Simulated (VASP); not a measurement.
# MgCu2 (Fd-3m) in VASP: single point with r2SCAN

Aim: the single point of MgCu2 with r2SCAN.

All numbers are computed with VASP 6.6.1; they aren't measurements. Logs are shortened: lines on timing, memory, paths and dates and some standing lists are left out, and cuts for length are marked.

### Step 1. The cell of the first run

The structure is cubic, space group Fd-3m (No. 227). The conventional cell has a = 7.021 Å, b = 7.021 Å, c = 7.021 Å, α = 90.00°, β = 90.00°, γ = 90.00°. Mg (site symmetry -43m) has 12 Cu at 2.91 Å and 4 Mg at 3.04 Å within 3.8 Å. Within 3.3 Å of Cu (site symmetry -3m) lie 6 Cu at 2.48 Å and 6 Mg at 2.91 Å.

### Step 2. Single point, r2SCAN

POSCAR reads:

```
MgCu2
1.0
    0.0000000000      3.5105000000      3.5105000000
    3.5105000000      0.0000000000      3.5105000000
    3.5105000000      3.5105000000      0.0000000000
Mg Cu
2 4
Direct
    0.0000000000      0.0000000000      0.0000000000
    0.2500000000      0.2500000000      0.2500000000
    0.6250000000      0.6250000000      0.6250000000
    0.1250000000      0.6250000000      0.6250000000
    0.6250000000      0.6250000000      0.1250000000
    0.6250000000      0.1250000000      0.6250000000
```

INCAR.step1 reads:

```
SYSTEM = MgCu2
PREC = Accurate ; ENCUT = 660
ISMEAR = 1 ; SIGMA = 0.1
LREAL = .FALSE. ; LASPH = .TRUE.
NELM = 120 ; NBANDS = 33
GGA = PE ; ALGO = Normal
EDIFF = 1E-5 ; LWAVE = .TRUE.
LCHARG = .FALSE. ; GGA_COMPAT = .FALSE.
```

INCAR.step2 reads:

```
SYSTEM = MgCu2
PREC = Accurate ; ENCUT = 660
EDIFF = 1E-6 ; ISMEAR = 1
SIGMA = 0.1 ; LREAL = .FALSE.
LASPH = .TRUE. ; NELM = 120
ALGO = Normal ; ISIF = 2
LWAVE = .FALSE. ; LCHARG = .FALSE.
METAGGA = R2SCAN ; LMIXTAU = .TRUE.
NBANDS = 33 ; ISTART = 1
GGA_COMPAT = .FALSE.
```

KPOINTS reads:

```
regular mesh
0
G
  9 9 9
  0 0 0
```

Potentials or basis: VASP PAW PBE potentials, release 64 (Mg, Cu).

Command:

```console
cat potpaw_PBE.64/Mg/POTCAR potpaw_PBE.64/Cu/POTCAR > POTCAR
cp INCAR.step1 INCAR
mpirun -np 1 vasp_std > vasp.out
cp INCAR.step2 INCAR
mpirun -np 1 vasp_std > vasp.out
```

OUTCAR:

```text
SYSTEM = MgCu2
   PREC = Accurate
   ENCUT = 660
   EDIFF = 1E-6
   ISMEAR = 1
   LREAL = .FALSE.
   LASPH = .TRUE.
   NELM = 120
   ISIF = 2
   METAGGA = R2SCAN
   ISTART = 1

 ion  position               nearest neighbor table
   1  0.000  0.000  0.000-   3 2.91   5 2.91   6 2.91   3 2.91   4 2.91   5 2.91   3 2.91   4 2.91
                             6 2.91   4 2.91   5 2.91   6 2.91   2 3.04   2 3.04   2 3.04   2 3.04
   2  0.250  0.250  0.250-   4 2.91   5 2.91   6 2.91   3 2.91   4 2.91   6 2.91   3 2.91   4 2.91
                             5 2.91   3 2.91   5 2.91   6 2.91   1 3.04   1 3.04   1 3.04   1 3.04
   3  0.625  0.625  0.625-   4 2.48   5 2.48   6 2.48   5 2.48   6 2.48   4 2.48   1 2.91   2 2.91
                             1 2.91   2 2.91   1 2.91   2 2.91
   4  0.125  0.625  0.625-   3 2.48   5 2.48   6 2.48   3 2.48   5 2.48   6 2.48   2 2.91   1 2.91
                             1 2.91   2 2.91   2 2.91   1 2.91
   5  0.625  0.625  0.125-   3 2.48   3 2.48   4 2.48   6 2.48   6 2.48   4 2.48   1 2.91   2 2.91
                             1 2.91   2 2.91   1 2.91   2 2.91
   6  0.625  0.125  0.625-   3 2.48   5 2.48   3 2.48   4 2.48   5 2.48   4 2.48   2 2.91   1 2.91
                             2 2.91   2 2.91   1 2.91   1 2.91

  LATTYP: Found a face centered cubic cell.
 ALAT       =     7.0210000000

  Lattice vectors:

 A1 = (   0.0000000000,   3.5105000000,   3.5105000000)
 A2 = (   3.5105000000,   0.0000000000,   3.5105000000)
 A3 = (   3.5105000000,   3.5105000000,   0.0000000000)

Analysis of symmetry for initial positions (statically):
=====================================================================
 Subroutine PRICEL returns:
 Original cell was already a primitive cell.

 Routine SETGRP: Setting up the symmetry group for a
 face centered cubic supercell.

 Subroutine GETGRP returns: Found 48 space group operations
 (whereof 24 operations were pure point group operations)
 out of a pool of 48 trial point group operations.

The static configuration has the point symmetry T_d .
 The point group associated with its full space group is O_h .

Analysis of symmetry for dynamics (positions and initial velocities):
=====================================================================
 Subroutine PRICEL returns:
 Original cell was already a primitive cell.

 Routine SETGRP: Setting up the symmetry group for a
 face centered cubic supercell.

 Subroutine GETGRP returns: Found 48 space group operations
 (whereof 24 operations were pure point group operations)
 out of a pool of 48 trial point group operations.

The dynamic configuration has the point symmetry T_d .
 The point group associated with its full space group is O_h .

 Subroutine INISYM returns: Found 48 space group operations
[... 112 lines left out ...]
   ISYM   =      2    0-nonsym 1-usesym 2-fastsym
   POTIM  = 0.5000    time-step for ionic-motion
   TEBEG  =    0.0;   TEEND  =   0.0 temperature during run
   PSTRESS=    0.0 pullay stress
   NELECT =      48.0000    total number of electrons
   NUPDOWN=      -1.0000    fix difference up-down
   EMIN   =  10.00;   EMAX   =-10.00  energy-range for DOS
   EFERMI =   0.00;   METHOD = LEGACY
   ISMEAR =     1;   SIGMA  =   0.10  broadening in eV -4-tet -1-fermi 0-gaus
   EFERMI_NEDOS =   21; number of points for ismear=-14 and -15
   IALGO  =     38    algorithm
   IMIX   =      4    mixing-type and parameters
     AMIX     =   0.40;   BMIX     =  1.00
     AMIX_MAG =   1.60;   BMIX_MAG =  1.00
  volume/ion in A,a.u.               =      14.42        97.32
  Fermi-wavevector in a.u.,A,eV,Ry     =   1.345167  2.541997 24.619399  1.809475
  Thomas-Fermi vector in A             =   2.473102
   LORBIT       =      0    0 simple, 1 ext, 2 COOP (PROOUT), +10 PAW based schemes
   METAGGA = R2SCAN    functional components
   LHFCALC =     F    Hartree Fock is set to
   AEXX    =    0.0000 exact exchange contribution
   IVDW    =     0    specifies the selected vdW correction
   LEPSILON=     F    determine dielectric tensor
   LRPA    =     F    only Hartree local field effects (RPA)
 non-spin polarized calculation
 Methfessel and Paxton  Order N= 1 SIGMA  =   0.10
  energy-cutoff  :      660.00
  volume of cell :       86.52
 maximum number of plane-waves:      3383
 NGX is ok and might be reduce to    42
   NGX = 21   NGY = 21   NGZ = 21

 number of electron      48.0000003 magnetization

 Free energy of the ion-electron system (eV)
  ---------------------------------------------------
  ext. energy  EPLUGINS =         0.00000000
  ---------------------------------------------------
  free energy    TOTEN  =       -52.37408413 eV

  energy without entropy =      -52.37400975  energy(sigma->0) =      -52.37405934

 E-fermi :   5.4657     XC(G=0): -11.9054

 val. band max:        5.4277496809   @ k =   0.0000   0.0000   0.0000
 cond. band min:       5.4747098996   @ k =  -0.3333   0.2222   0.0000
 fundamental gap:      0.0469602187
 Fermi energy:         5.4657219880

 k-point     1 :       0.0000    0.0000    0.0000
  band No.  band energies     occupation
      1      -3.4964      2.00000
      2       0.3897      2.00000
      3       1.1333      2.00000
      4       1.1333      2.00000
      5       1.1333      2.00000
      6       1.4383      2.00000
[... 853 lines left out ...]
     32      13.8612      0.00000
     33      13.8612      0.00000

 [... further k-points ...]

------------------------ aborting loop because EDIFF is reached ----------------------------------------

  FORCE on cell =-STRESS in cart. coord.  units (eV):
  Direction    XX          YY          ZZ          XY          YZ          ZX
  --------------------------------------------------------------------------------------
  -------------------------------------------------------------------------------------
  Total       -1.3588219     -1.3588219     -1.3588219     -0.0000000     -0.0000000      0.0000000
  in kB      -25.1614805    -25.1614805    -25.1614805     -0.0000000     -0.0000000      0.0000000
  external PRESSURE =     -25.1614805 kB  Pullay stress =       0.0000000 kB

 VOLUME and BASIS-vectors are now :
 -----------------------------------------------------------------------------
  energy-cutoff  :      660.00
  volume of cell :       86.52
      direct lattice vectors                 reciprocal lattice vectors
     0.000000000  3.510500000  3.510500000    -0.142429853  0.142429853  0.142429853
     3.510500000  0.000000000  3.510500000     0.142429853 -0.142429853  0.142429853
     3.510500000  3.510500000  0.000000000     0.142429853  0.142429853 -0.142429853

 POSITION                                       TOTAL-FORCE (eV/Angst)
 -----------------------------------------------------------------------------------
      0.00000      0.00000      0.00000         0.000000      0.000000      0.000000
      1.75525      1.75525      1.75525        -0.000000     -0.000000     -0.000000
      4.38812      4.38812      4.38812         0.000000      0.000000      0.000000
      4.38812      2.63287      2.63287         0.000000      0.000000      0.000000
      2.63287      2.63287      4.38812         0.000000      0.000000      0.000000
      2.63287      4.38812      2.63287         0.000000      0.000000      0.000000
 -----------------------------------------------------------------------------------
    total drift:                                0.000000      0.000000      0.000000

  FREE ENERGIE OF THE ION-ELECTRON SYSTEM (eV)
  ---------------------------------------------------
  free  energy   TOTEN  =       -52.3740841321 eV

  energy  without entropy=      -52.3740097508  energy(sigma->0) =      -52.37405934
```

Run time: 10 min. Hardware: 1 thread of Intel Xeon 8259CL, shared host; peak memory 0.33 GiB.

What came out:

```
Free energy            : -52.3741 eV
Pressure               : -2.5 GPa
Band gap on the k mesh : zero (bands 24 and 25 overlap by 0.93 eV)
```

Caveat: the PAW data sets were made with another functional, which shifts forces and pressure a little.

The gap in the log of VASP goes by the Fermi energy; the results here count the filled bands.